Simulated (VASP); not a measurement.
# YCuP2 (Cmme) in VASP: single point with r2SCAN

Aim: the single point of YCuP2 with r2SCAN.

Everything below comes from runs of VASP 6.6.1. Logs are shortened: lines on timing, memory, paths and dates and some standing lists are left out, and cuts for length are marked.

### 1 The cell of the first run

It takes space group Cmme (No. 67, orthorhombic). Conventional cell: a = 5.323 Å, b = 5.380 Å, c = 9.754 Å, α = 90.00°, β = 90.00°, γ = 90.00°. P (site symmetry 222) has 4 P at 2.66 to 2.69 Å and 4 Y at 2.97 Å within 3.5 Å. P (site symmetry mm2) has 4 Cu at 2.44 Å and 4 Y at 2.86 to 2.89 Å within 3.2 Å. Cu (site symmetry 222) has 4 P at 2.44 Å and 4 Cu at 2.66 to 2.69 Å and 4 Y at 3.21 Å within 3.3 Å. Y (site symmetry mm2) has 8 P at 2.86 to 2.97 Å and 4 Cu at 3.21 Å and 4 Y at 3.78 Å within 3.8 Å.

### 2 Single point, r2SCAN

File POSCAR:

```
YCuP2
1.0
    2.6613750000      2.6901070000      0.0000000000
    2.6613750000     -2.6901070000      0.0000000000
    0.0000000000      0.0000000000     -9.7537670000
P Cu Y
4 2 2
Direct
    0.2500000000      0.2500000000      0.0000000000
    0.7500000000      0.7500000000      0.0000000000
    0.2500000000      0.7500000000      0.3414000000
    0.7500000000      0.2500000000      0.6586000000
    0.2500000000      0.2500000000      0.5000000000
    0.7500000000      0.7500000000      0.5000000000
    0.2500000000      0.7500000000      0.7658400000
    0.7500000000      0.2500000000      0.2341600000
```

File INCAR.step1:

```
ALGO     = Normal         # electronic algorithm
EDIFF    = 1E-4           # SCF threshold, eV
ENCUT    = 520            # plane-wave cutoff, eV
GGA      = PE             # functional
ISMEAR   = 1              # smearing method
LASPH    = T              # aspherical terms in the spheres
LCHARG   = F              # write CHGCAR
LREAL    = F              # projectors in reciprocal space
LWAVE    = T              # write WAVECAR
NBANDS   = 42             # bands
NELM     = 60             # most SCF steps
PREC     = Accurate       # precision mode
SIGMA    = 0.0269         # smearing width, eV
```

File INCAR.step2:

```
ALGO     = Normal         # electronic algorithm
EDIFF    = 1E-6           # SCF threshold, eV
ENCUT    = 520            # plane-wave cutoff, eV
ISIF     = 2              # what is computed and relaxed
ISMEAR   = 1              # smearing method
ISTART   = 1            
LASPH    = T              # aspherical terms in the spheres
LCHARG   = T              # write CHGCAR
LELF     = T              # ELF
LMIXTAU  = T            
LREAL    = F              # projectors in reciprocal space
LVHAR    = T            
LWAVE    = F              # write WAVECAR
METAGGA  = R2SCAN         # meta-GGA
NBANDS   = 42             # bands
NELM     = 60             # most SCF steps
PREC     = Accurate       # precision mode
SIGMA    = 0.0269         # smearing width, eV
```

File KPOINTS:

```
k-points
0
Gamma
  7 7 3
```

Potentials or basis: VASP PAW PBE potentials, release 64 (P, Cu, Y_sv).

Launch:

```
$ cat potpaw_PBE.64/P/POTCAR potpaw_PBE.64/Cu/POTCAR potpaw_PBE.64/Y_sv/POTCAR > POTCAR
$ cp INCAR.step1 INCAR
$ mpirun -np 1 vasp_std > vasp.out
$ cp INCAR.step2 INCAR
$ mpirun -np 1 vasp_std > vasp.out
```

OUTCAR:

```text
EDIFF = 1E-6
   ENCUT = 520
   ISIF = 2
   ISMEAR = 1
   ISTART = 1
   LASPH = T
   LREAL = F
   METAGGA = R2SCAN
   NELM = 60
   PREC = Accurate

 ion  position               nearest neighbor table
   1  0.250  0.250  0.000-   2 2.66   2 2.66   2 2.69   2 2.69   7 2.97   8 2.97   8 2.97   7 2.97

   2  0.750  0.750  0.000-   1 2.66   1 2.66   1 2.69   1 2.69   8 2.97   8 2.97   7 2.97   7 2.97

   3  0.250  0.750  0.341-   5 2.44   6 2.44   5 2.44   6 2.44   8 2.86   8 2.86   8 2.89   8 2.89

   4  0.750  0.250  0.659-   5 2.44   6 2.44   6 2.44   5 2.44   7 2.86   7 2.86   7 2.89   7 2.89

   5  0.250  0.250  0.500-   3 2.44   4 2.44   3 2.44   4 2.44   6 2.66   6 2.66   6 2.69   6 2.69
                             7 3.21   8 3.21   8 3.21   7 3.21
   6  0.750  0.750  0.500-   3 2.44   4 2.44   4 2.44   3 2.44   5 2.66   5 2.66   5 2.69   5 2.69
                             7 3.21   8 3.21   7 3.21   8 3.21
   7  0.250  0.750  0.766-   4 2.86   4 2.86   4 2.89   4 2.89   2 2.97   2 2.97   1 2.97   1 2.97
                             5 3.21   6 3.21   6 3.21   5 3.21
   8  0.750  0.250  0.234-   3 2.86   3 2.86   3 2.89   3 2.89   2 2.97   1 2.97   1 2.97   2 2.97
                             5 3.21   6 3.21   5 3.21   6 3.21

  LATTYP: Found a base centered orthorhombic cell.
 ALAT       =     5.3227500000
 B/A-ratio  =     1.0107959232
 C/A-ratio  =     1.8324676154

  Lattice vectors:

 A1 = (   2.6613750000,   2.6901070000,   0.0000000000)
 A2 = (   2.6613750000,  -2.6901070000,   0.0000000000)
 A3 = (   0.0000000000,   0.0000000000,  -9.7537670000)

Analysis of symmetry for initial positions (statically):
=====================================================================
 Subroutine PRICEL returns:
 Original cell was already a primitive cell.

 Routine SETGRP: Setting up the symmetry group for a
 base centered orthorhombic supercell.

 Subroutine GETGRP returns: Found  8 space group operations
 (whereof  4 operations were pure point group operations)
 out of a pool of  8 trial point group operations.

The static configuration has the point symmetry C_2h.
 The point group associated with its full space group is D_2h.

Analysis of symmetry for dynamics (positions and initial velocities):
=====================================================================
 Subroutine PRICEL returns:
 Original cell was already a primitive cell.

 Routine SETGRP: Setting up the symmetry group for a
[... 118 lines left out ...]
   NELM   =     60;   NELMIN=  2; NELMDL=  0     # of ELM steps
   EDIFF  = 0.1E-05   stopping-criterion for ELM
   LREAL  =      F    real-space projection
   EDIFFG = 0.1E-04   stopping-criterion for IOM
   NSW    =      0    number of steps for IOM
   IBRION =     -1    ionic relax: 0-MD 1-quasi-New 2-CG
   NFREE  =      0    steps in history (QN), initial steepest desc. (CG)
   ISIF   =      2    stress and relaxation
   ISYM   =      2    0-nonsym 1-usesym 2-fastsym
   POTIM  = 0.5000    time-step for ionic-motion
   TEBEG  =    0.0;   TEEND  =   0.0 temperature during run
   PSTRESS=    0.0 pullay stress
   NELECT =      64.0000    total number of electrons
   NUPDOWN=      -1.0000    fix difference up-down
   EMIN   =  10.00;   EMAX   =-10.00  energy-range for DOS
   EFERMI =   0.00;   METHOD = LEGACY
   ISMEAR =     1;   SIGMA  =   0.03  broadening in eV -4-tet -1-fermi 0-gaus
   EFERMI_NEDOS =   21; number of points for ismear=-14 and -15
   IALGO  =     38    algorithm
   IMIX   =      4    mixing-type and parameters
     AMIX     =   0.40;   BMIX     =  1.00
     AMIX_MAG =   1.60;   BMIX_MAG =  1.00
  volume/ion in A,a.u.               =      17.46       117.81
  Fermi-wavevector in a.u.,A,eV,Ry     =   1.262144  2.385106 21.674174  1.593007
  Thomas-Fermi vector in A             =   2.395567
   LORBIT       =      0    0 simple, 1 ext, 2 COOP (PROOUT), +10 PAW based schemes
   METAGGA = R2SCAN    functional components
   LHFCALC =     F    Hartree Fock is set to
   AEXX    =    0.0000 exact exchange contribution
   IVDW    =     0    specifies the selected vdW correction
   LEPSILON=     F    determine dielectric tensor
   LRPA    =     F    only Hartree local field effects (RPA)
 non-spin polarized calculation
 Methfessel and Paxton  Order N= 1 SIGMA  =   0.03
  energy-cutoff  :      520.00
  volume of cell :      139.66
 maximum number of plane-waves:      3781
   NGX = 15   NGY = 15   NGZ = 37

 number of electron      63.9999966 magnetization

 Free energy of the ion-electron system (eV)
  ---------------------------------------------------
  ext. energy  EPLUGINS =         0.00000000
  ---------------------------------------------------
  free energy    TOTEN  =      -105.91318915 eV

  energy without entropy =     -105.91298358  energy(sigma->0) =     -105.91312063

 E-fermi :   6.1757     XC(G=0): -11.5836

 val. band max:        6.1756988832   @ k =   0.1429  -0.0000   0.0000
 cond. band min:       6.2585189318   @ k =  -0.2857   0.1429   0.3333
 fundamental gap:      0.0828200486
 Fermi energy:         6.1757004551

 k-point     1 :       0.0000    0.0000    0.0000
  band No.  band energies     occupation
      1     -37.3953      2.00000
      2     -37.3948      2.00000
      3     -16.8810      2.00000
      4     -16.8407      2.00000
      5     -16.6751      2.00000
      6     -16.6736      2.00000
[... 1069 lines left out ...]
     41      11.1447      0.00000
     42      11.4245      0.00000

 [... further k-points ...]
[... 5 lines left out ...]
  --------------------------------------------------------------------------------------
  -------------------------------------------------------------------------------------
  Total       -3.6808303     -4.9661145     -2.4344469      0.0000000     -0.0000000      0.0000000
  in kB      -42.2258482    -56.9704053    -27.9275537      0.0000000     -0.0000000      0.0000000
  external PRESSURE =     -42.3746024 kB  Pullay stress =       0.0000000 kB

 VOLUME and BASIS-vectors are now :
 -----------------------------------------------------------------------------
  energy-cutoff  :      520.00
  volume of cell :      139.66
      direct lattice vectors                 reciprocal lattice vectors
     2.661375000  2.690107000  0.000000000     0.187872810  0.185866213  0.000000000
     2.661375000 -2.690107000  0.000000000     0.187872810 -0.185866213  0.000000000
     0.000000000  0.000000000 -9.753767000     0.000000000  0.000000000 -0.102524491

 POSITION                                       TOTAL-FORCE (eV/Angst)
 -----------------------------------------------------------------------------------
      1.33069      0.00000      0.00000         0.000000      0.000000      0.000000
      3.99206      0.00000      0.00000         0.000000      0.000000      0.000000
      2.66138     -1.34505     -3.32994        -0.000000      0.000000     -0.676453
      2.66138      1.34505     -6.42383         0.000000      0.000000      0.676453
      1.33069      0.00000     -4.87688         0.000000     -0.000000      0.000000
      3.99206      0.00000     -4.87688         0.000000      0.000000      0.000000
      2.66138     -1.34505     -7.46982         0.000000      0.000000     -0.306071
      2.66138      1.34505     -2.28394        -0.000000      0.000000      0.306071
 -----------------------------------------------------------------------------------
    total drift:                                0.000000     -0.000000     -0.000000

  FREE ENERGIE OF THE ION-ELECTRON SYSTEM (eV)
  ---------------------------------------------------
  free  energy   TOTEN  =      -105.9131891520 eV

  energy  without entropy=     -105.9129835792  energy(sigma->0) =     -105.91312063
```

Wall time 24 min (1 thread of Intel Xeon Platinum 8375C at 2.90GHz (Ice Lake), shared host); peak memory 0.38 GiB.

Results:

| Property | Result |
| --- | --- |
| Free energy | -105.9132 eV |
| Pressure | -4.2 GPa |
| Largest force | 0.676 eV/Å |
| Band gap on the k mesh | zero (bands 32 and 33 overlap by 0.83 eV) |

Forces on the atoms (eV/Å):
```
P    0.000  0.000  0.000
P    0.000  0.000  0.000
P    0.000  0.000 -0.676
P    0.000  0.000  0.676
Cu   0.000  0.000  0.000
Cu   0.000  0.000  0.000
Y    0.000  0.000 -0.306
Y    0.000  0.000  0.306
```

Caveat: the cell stands under tension; the PAW data sets were made with another functional, which shifts forces and pressure a little.
